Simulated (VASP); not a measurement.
# MnAu (Pm-3m) in VASP: relaxation of cell and atoms with PBEsol

Aim: the relaxation of cell and atoms of MnAu with PBEsol.

Everything below comes from runs of VASP 6.6.1. Logs are shortened: lines on timing, memory, paths and dates and some standing lists are left out, and cuts for length are marked.

### 1 The cell of the first run

Symmetry: Pm-3m, No. 221, cubic system. The conventional cell has a = 3.166 Å, b = 3.166 Å, c = 3.166 Å, α = 90.00°, β = 90.00°, γ = 90.00°. Within 3.6 Å of Mn (site symmetry m-3m) lie 8 Au at 2.74 Å and 6 Mn at 3.17 Å. Within 3.6 Å of Au (site symmetry m-3m) lie 8 Mn at 2.74 Å and 6 Au at 3.17 Å.

### 2 Relaxation of cell and atoms, PBEsol, collinear spin, ferromagnetic start, target pressure -1 GPa, at which the enthalpy is minimised

File INCAR:

```
  ALGO = Normal
  EDIFF = 1E-6
  EDIFFG = -0.008
  ENCUT = 600
  GGA = PS
  IBRION = 2
  ISIF = 3
  ISMEAR = 0
  ISPIN = 2
  LASPH = True
  LCHARG = False
  LMAXMIX = 4
  LORBIT = 11
  LREAL = False
  LWAVE = False
  MAGMOM = 4.19 0.12
  NELM = 150
  NSW = 70
  PREC = Accurate
  PSTRESS = -10.0
  SIGMA = 0.1
```

File KPOINTS:

```
k-points
0
Gamma
  14 14 14
```

File POSCAR:

```
MnAu
1.0
    3.1657890781      0.0000000000      0.0000000000
    0.0000000000      3.1657890781      0.0000000000
    0.0000000000      0.0000000000      3.1657890781
Mn Au
1 1
Direct
    0.5000000000      0.5000000000      0.5000000000
    0.0000000000      0.0000000000      0.0000000000
```

Potentials or basis: VASP PAW PBE potentials, release 64 (Mn_pv, Au).

Command:

```
$ cat potpaw_PBE.64/Mn_pv/POTCAR potpaw_PBE.64/Au/POTCAR > POTCAR
$ mpirun -np 1 vasp_std > vasp.out
```

OUTCAR:

```text
EDIFF = 1E-6
   EDIFFG = -0.008
   ENCUT = 600
   GGA = PS
   IBRION = 2
   ISIF = 3
   ISMEAR = 0
   ISPIN = 2
   LASPH = True
   LORBIT = 11
   LREAL = False
   NELM = 150
   NSW = 70
   PREC = Accurate
   PSTRESS = -10.0

 ion  position               nearest neighbor table
   1  0.500  0.500  0.500-   2 2.74   2 2.74   2 2.74   2 2.74   2 2.74   2 2.74   2 2.74   2 2.74

   2  0.000  0.000  0.000-   1 2.74   1 2.74   1 2.74   1 2.74   1 2.74   1 2.74   1 2.74   1 2.74

  LATTYP: Found a simple cubic cell.
 ALAT       =     3.1657890781

  Lattice vectors:

 A1 = (   3.1657890781,   0.0000000000,   0.0000000000)
 A2 = (   0.0000000000,   3.1657890781,   0.0000000000)
 A3 = (   0.0000000000,   0.0000000000,   3.1657890781)

Analysis of symmetry for initial positions (statically):
=====================================================================
 Subroutine PRICEL returns:
 Original cell was already a primitive cell.

 Routine SETGRP: Setting up the symmetry group for a
 simple cubic supercell.

 Subroutine GETGRP returns: Found 48 space group operations
 (whereof 48 operations were pure point group operations)
 out of a pool of 48 trial point group operations.

The static configuration has the point symmetry O_h .

Analysis of symmetry for dynamics (positions and initial velocities):
=====================================================================
 Subroutine PRICEL returns:
 Original cell was already a primitive cell.

 Routine SETGRP: Setting up the symmetry group for a
 simple cubic supercell.

 Subroutine GETGRP returns: Found 48 space group operations
 (whereof 48 operations were pure point group operations)
 out of a pool of 48 trial point group operations.

The dynamic configuration has the point symmetry O_h .

Analysis of structural, dynamic, and magnetic symmetry:
=====================================================================
 Subroutine PRICEL returns:
 Original cell was already a primitive cell.

 Routine SETGRP: Setting up the symmetry group for a
 simple cubic supercell.

 Subroutine GETGRP returns: Found 48 space group operations
 (whereof 48 operations were pure point group operations)
 out of a pool of 48 trial point group operations.

The overall configuration has the point symmetry O_h .

 Subroutine INISYM returns: Found 48 space group operations
 (whereof 48 operations are pure point group operations),
 and found     1 'primitive' translations

----------------------------------------------------------------------------------------

                                     Primitive cell

  volume of cell :      31.7282

  direct lattice vectors                    reciprocal lattice vectors
     3.165789078  0.000000000  0.000000000     0.315877014  0.000000000  0.000000000
     0.000000000  3.165789078  0.000000000     0.000000000  0.315877014  0.000000000
     0.000000000  0.000000000  3.165789078     0.000000000  0.000000000  0.315877014

  length of vectors
     3.165789078  3.165789078  3.165789078     0.315877014  0.315877014  0.315877014

  position of ions in fractional coordinates (direct lattice)
     0.500000000  0.500000000  0.500000000
     0.000000000  0.000000000  0.000000000

  ion indices of the primitive-cell ions
   primitive index   ion index
                 1           1
                 2           2

----------------------------------------------------------------------------------------

 KPOINTS: k-points

Automatic generation of k-mesh.
 Grid dimensions read from file:
 generate k-points for:   14   14   14

 Generating k-lattice:

  Cartesian coordinates                     Fractional coordinates (reciprocal lattice)
     0.022562644  0.000000000  0.000000000     0.071428571  0.000000000  0.000000000
     0.000000000  0.022562644  0.000000000     0.000000000  0.071428571  0.000000000
     0.000000000  0.000000000  0.022562644     0.000000000  0.000000000  0.071428571

  Length of vectors
     0.022562644  0.022562644  0.022562644

  Shift w.r.t. Gamma in fractional coordinates (k-lattice)
     0.000000000  0.000000000  0.000000000

 Subroutine IBZKPT returns following result:
 ===========================================

 Found    120 irreducible k-points:

 Following reciprocal coordinates:
            Coordinates               Weight
  0.000000  0.000000  0.000000      1.000000
  0.071429  0.000000  0.000000      6.000000
  0.142857  0.000000  0.000000      6.000000
  0.214286  0.000000  0.000000      6.000000
  0.285714  0.000000  0.000000      6.000000
  0.357143  0.000000  0.000000      6.000000
[... 16 lines left out ...]
  0.285714  0.214286  0.000000     24.000000
  0.357143  0.214286  0.000000     24.000000
 [... further k-points ...]
   k-points           NKPTS =    120   k-points in BZ     NKDIM =    120   number of bands    NBANDS=     18
   number of dos      NEDOS =    301   number of ions     NIONS =      2
   total plane-waves  NPLWV =  21952
   dimension x,y,z NGX =    28 NGY =   28 NGZ =   28
   dimension x,y,z NGXF=    56 NGYF=   56 NGZF=   56
   ions per type =               1   1
   NGX,Y,Z   is equivalent  to a cutoff of  14.70, 14.70, 14.70 a.u.
   NGXF,Y,Z  is equivalent  to a cutoff of  29.41, 29.41, 29.41 a.u.
 SYSTEM =  unknown system
   PREC   = accura    normal or accurate (medium, high low for compatibility)
   ISTART =      0    job   : 0-new  1-cont  2-samecut
   ICHARG =      2    charge: 1-file 2-atom 10-const
   ISPIN  =      2    spin polarized calculation?
   LNONCOLLINEAR =      F non collinear calculations
   LSORBIT =      F    spin-orbit coupling
   LASPH  =      T    aspherical Exc in radial PAW
   ENCUT  =  600.0 eV  44.10 Ry    6.64 a.u.   6.32  6.32  6.32*2*pi/ulx,y,z
   NELM   =    150;   NELMIN=  2; NELMDL= -5     # of ELM steps
   EDIFF  = 0.1E-05   stopping-criterion for ELM
   LREAL  =      F    real-space projection
   EDIFFG = -.8E-02   stopping-criterion for IOM
   NSW    =     70    number of steps for IOM
   IBRION =      2    ionic relax: 0-MD 1-quasi-New 2-CG
   NFREE  =      1    steps in history (QN), initial steepest desc. (CG)
   ISIF   =      3    stress and relaxation
   ISYM   =      2    0-nonsym 1-usesym 2-fastsym
   POTIM  = 0.5000    time-step for ionic-motion
   TEBEG  =    0.0;   TEEND  =   0.0 temperature during run
   PSTRESS=  -10.0 pullay stress
   NELECT =      24.0000    total number of electrons
   NUPDOWN=      -1.0000    fix difference up-down
   EMIN   =  10.00;   EMAX   =-10.00  energy-range for DOS
   EFERMI =   0.00;   METHOD = LEGACY
   ISMEAR =     0;   SIGMA  =   0.10  broadening in eV -4-tet -1-fermi 0-gaus
   EFERMI_NEDOS =   21; number of points for ismear=-14 and -15
   IALGO  =     38    algorithm
   IMIX   =      4    mixing-type and parameters
     AMIX     =   0.40;   BMIX     =  1.00
     AMIX_MAG =   1.60;   BMIX_MAG =  1.00
  volume/ion in A,a.u.               =      15.86       107.06
  Fermi-wavevector in a.u.,A,eV,Ry     =   1.491637  2.818786 30.272720  2.224982
  Thomas-Fermi vector in A             =   2.604267
   LORBIT       =     11    0 simple, 1 ext, 2 COOP (PROOUT), +10 PAW based schemes
   GGA     = PS    functional components
   LHFCALC =     F    Hartree Fock is set to
   AEXX    =    0.0000 exact exchange contribution
   IVDW    =     0    specifies the selected vdW correction
   LEPSILON=     F    determine dielectric tensor
   LRPA    =     F    only Hartree local field effects (RPA)
 conjugate gradient relaxation of ions
 spin polarized calculation
 Gauss-broadening in eV      SIGMA  =   0.10
  energy-cutoff  :      600.00
  volume of cell :       31.73
 maximum number of plane-waves:      1078
 NGX is ok and might be reduce to    28
   NGX = 13   NGY = 13   NGZ = 13

--------------------------------------- Ionic step        1  -------------------------------------------

 number of electron      23.9999997 magnetization       4.0453529

 Free energy of the ion-electron system (eV)
  ---------------------------------------------------
  ext. energy  EPLUGINS =         0.00000000
  ---------------------------------------------------
  free energy    TOTEN  =       -13.45722625 eV

  energy without entropy =      -13.45212420  energy(sigma->0) =      -13.45467522

------------------------ aborting loop because EDIFF is reached ----------------------------------------

  FORCE on cell =-STRESS in cart. coord.  units (eV):
  Direction    XX          YY          ZZ          XY          YZ          ZX
  --------------------------------------------------------------------------------------
  -------------------------------------------------------------------------------------
  Total       -0.2925682     -0.2925682     -0.2925682     -0.0000000      0.0000000     -0.0000000
  in kB      -14.7737859    -14.7737859    -14.7737859     -0.0000000      0.0000000     -0.0000000
  external PRESSURE =      -4.7737859 kB  Pullay stress =     -10.0000000 kB

 VOLUME and BASIS-vectors are now :
 -----------------------------------------------------------------------------
  energy-cutoff  :      600.00
  volume of cell :       31.73
      direct lattice vectors                 reciprocal lattice vectors
     3.165789078  0.000000000  0.000000000     0.315877014  0.000000000  0.000000000
     0.000000000  3.165789078  0.000000000     0.000000000  0.315877014  0.000000000
     0.000000000  0.000000000  3.165789078     0.000000000  0.000000000  0.315877014
[... 46 lines left out ...]
  FREE ENERGIE OF THE ION-ELECTRON SYSTEM (eV)
  ---------------------------------------------------
  free  energy   TOTEN  =       -13.4584584725 eV

  energy  without entropy=      -13.4534323295  energy(sigma->0) =      -13.45594540

  enthalpy is  TOTEN    =       -13.6551388068 eV   P V=       -0.1966803344

--------------------------------------- Ionic step        3  -------------------------------------------

 number of electron      23.9999998 magnetization       4.0422116

 Free energy of the ion-electron system (eV)
  ---------------------------------------------------
  ext. energy  EPLUGINS =         0.00000000
  ---------------------------------------------------
  free energy    TOTEN  =       -13.45783296 eV

  energy without entropy =      -13.45276425  energy(sigma->0) =      -13.45529860

 E-fermi :   8.9003     XC(G=0): -12.5994

 val. band max:        8.8999824999   @ k =   0.5000   0.2857   0.2857
 cond. band min:       8.9030508230   @ k =   0.4286   0.3571   0.0000
 fundamental gap:      0.0030683231
 Fermi energy:         8.9002726309

 spin component 1

 k-point     1 :       0.0000    0.0000    0.0000
  band No.  band energies     occupation
      1     -41.0887      1.00000
      2     -41.0887      1.00000
      3     -41.0887      1.00000
      4      -0.7395      1.00000
      5       2.3197      1.00000
      6       2.3197      1.00000
[... 10 lines left out ...]
     17      15.1686      0.00000
     18      20.9812      0.00000
[... 463 lines left out ...]
 k-point    24 :       0.3571    0.2143    0.0000
  band No.  band energies     occupation
      1     -41.1119      1.00000
      2     -41.0984      1.00000
      3     -41.0865      1.00000
      4       1.6660      1.00000
      5       2.8492      1.00000
      6       3.5912      1.00000
[... 10 lines left out ...]
     17      19.3047      0.00000
     18      19.9198      0.00000

 [... further k-points ...]

 spin component 2

 k-point     1 :       0.0000    0.0000    0.0000
  band No.  band energies     occupation
      1     -37.0627      1.00000
      2     -37.0627      1.00000
      3     -37.0627      1.00000
      4      -0.3597      1.00000
      5       2.6688      1.00000
      6       2.6688      1.00000
[... 10 lines left out ...]
     17      15.6927      0.00000
     18      22.1395      0.00000
[... 505 lines left out ...]
 POSITION                                       TOTAL-FORCE (eV/Angst)
 -----------------------------------------------------------------------------------
      1.58153      1.58153      1.58153        -0.000000      0.000000      0.000000
      0.00000      0.00000      0.00000         0.000000     -0.000000      0.000000
 -----------------------------------------------------------------------------------
    total drift:                                0.000000      0.000000      0.000000

  FREE ENERGIE OF THE ION-ELECTRON SYSTEM (eV)
  ---------------------------------------------------
  free  energy   TOTEN  =       -13.4578329565 eV

  energy  without entropy=      -13.4527642521  energy(sigma->0) =      -13.45529860

  enthalpy is  TOTEN    =       -13.6553544320 eV   P V=       -0.1975214755

 reached required accuracy - stopping structural energy minimisation

 total charge

# of ion       s       p       d       tot
------------------------------------------
    1        0.283   6.225   4.949  11.458
    2        0.671   0.443   8.649   9.762
--------------------------------------------------
tot          0.954   6.668  13.598  21.220

 magnetization (x)

# of ion       s       p       d       tot
------------------------------------------
    1        0.021   0.020   3.774   3.815
    2       -0.052  -0.027   0.150   0.071
--------------------------------------------------
tot         -0.031  -0.008   3.924   3.886
```

It took 2.1 min on 1 thread of Intel Xeon 6975P-C (Granite Rapids), shared host; peak memory 0.29 GiB.

Results:

- Free energy: -13.4578 eV
- Relaxed volume: 15.82 Å³/atom
- Relaxed cell: a = 3.163 Å, b = 3.163 Å, c = 3.163 Å, α = 90.00°, β = 90.00°, γ = 90.00°
- Space group after relaxing (to 0.1 Å): Pm-3m (No. 221)
- Energy change on relaxing (the run minimises the enthalpy): -0.3 meV/atom
- Ionic steps: 3
- Pressure after relaxing: -1.0 GPa
- Net moment: 4.04 μB per cell
- Site moments: Mn +3.81; Au +0.07 μB
- Valence electrons inside the program's atomic spheres: Mn 11.46; Au 9.76

The path:
| step | energy change (eV) | largest force (eV/Å) | pressure (GPa) | volume (Å³) |
| --- | --- | --- | --- | --- |
| 1 | 0.0000 | 0.0000 | -1.48 | 31.73 |
| 2 | -0.0012 | 0.0000 | -0.50 | 31.51 |
| 3 | -0.0006 | 0.0000 | -0.99 | 31.65 |

Final structure:
```
Mn Au
1.0
     3.16307    0.00000    0.00000
     0.00000    3.16307    0.00000
     0.00000    0.00000    3.16307
Mn Au
1 1
Direct
  0.50000 0.50000 0.50000
  0.00000 0.00000 0.00000
```

Caveat: the cell is relaxed towards a set pressure, so the run minimises the enthalpy, not the energy; the PAW data sets were made with another functional, which shifts forces and pressure a little; spin-orbit coupling is left out, which moves the levels of the heavy elements.
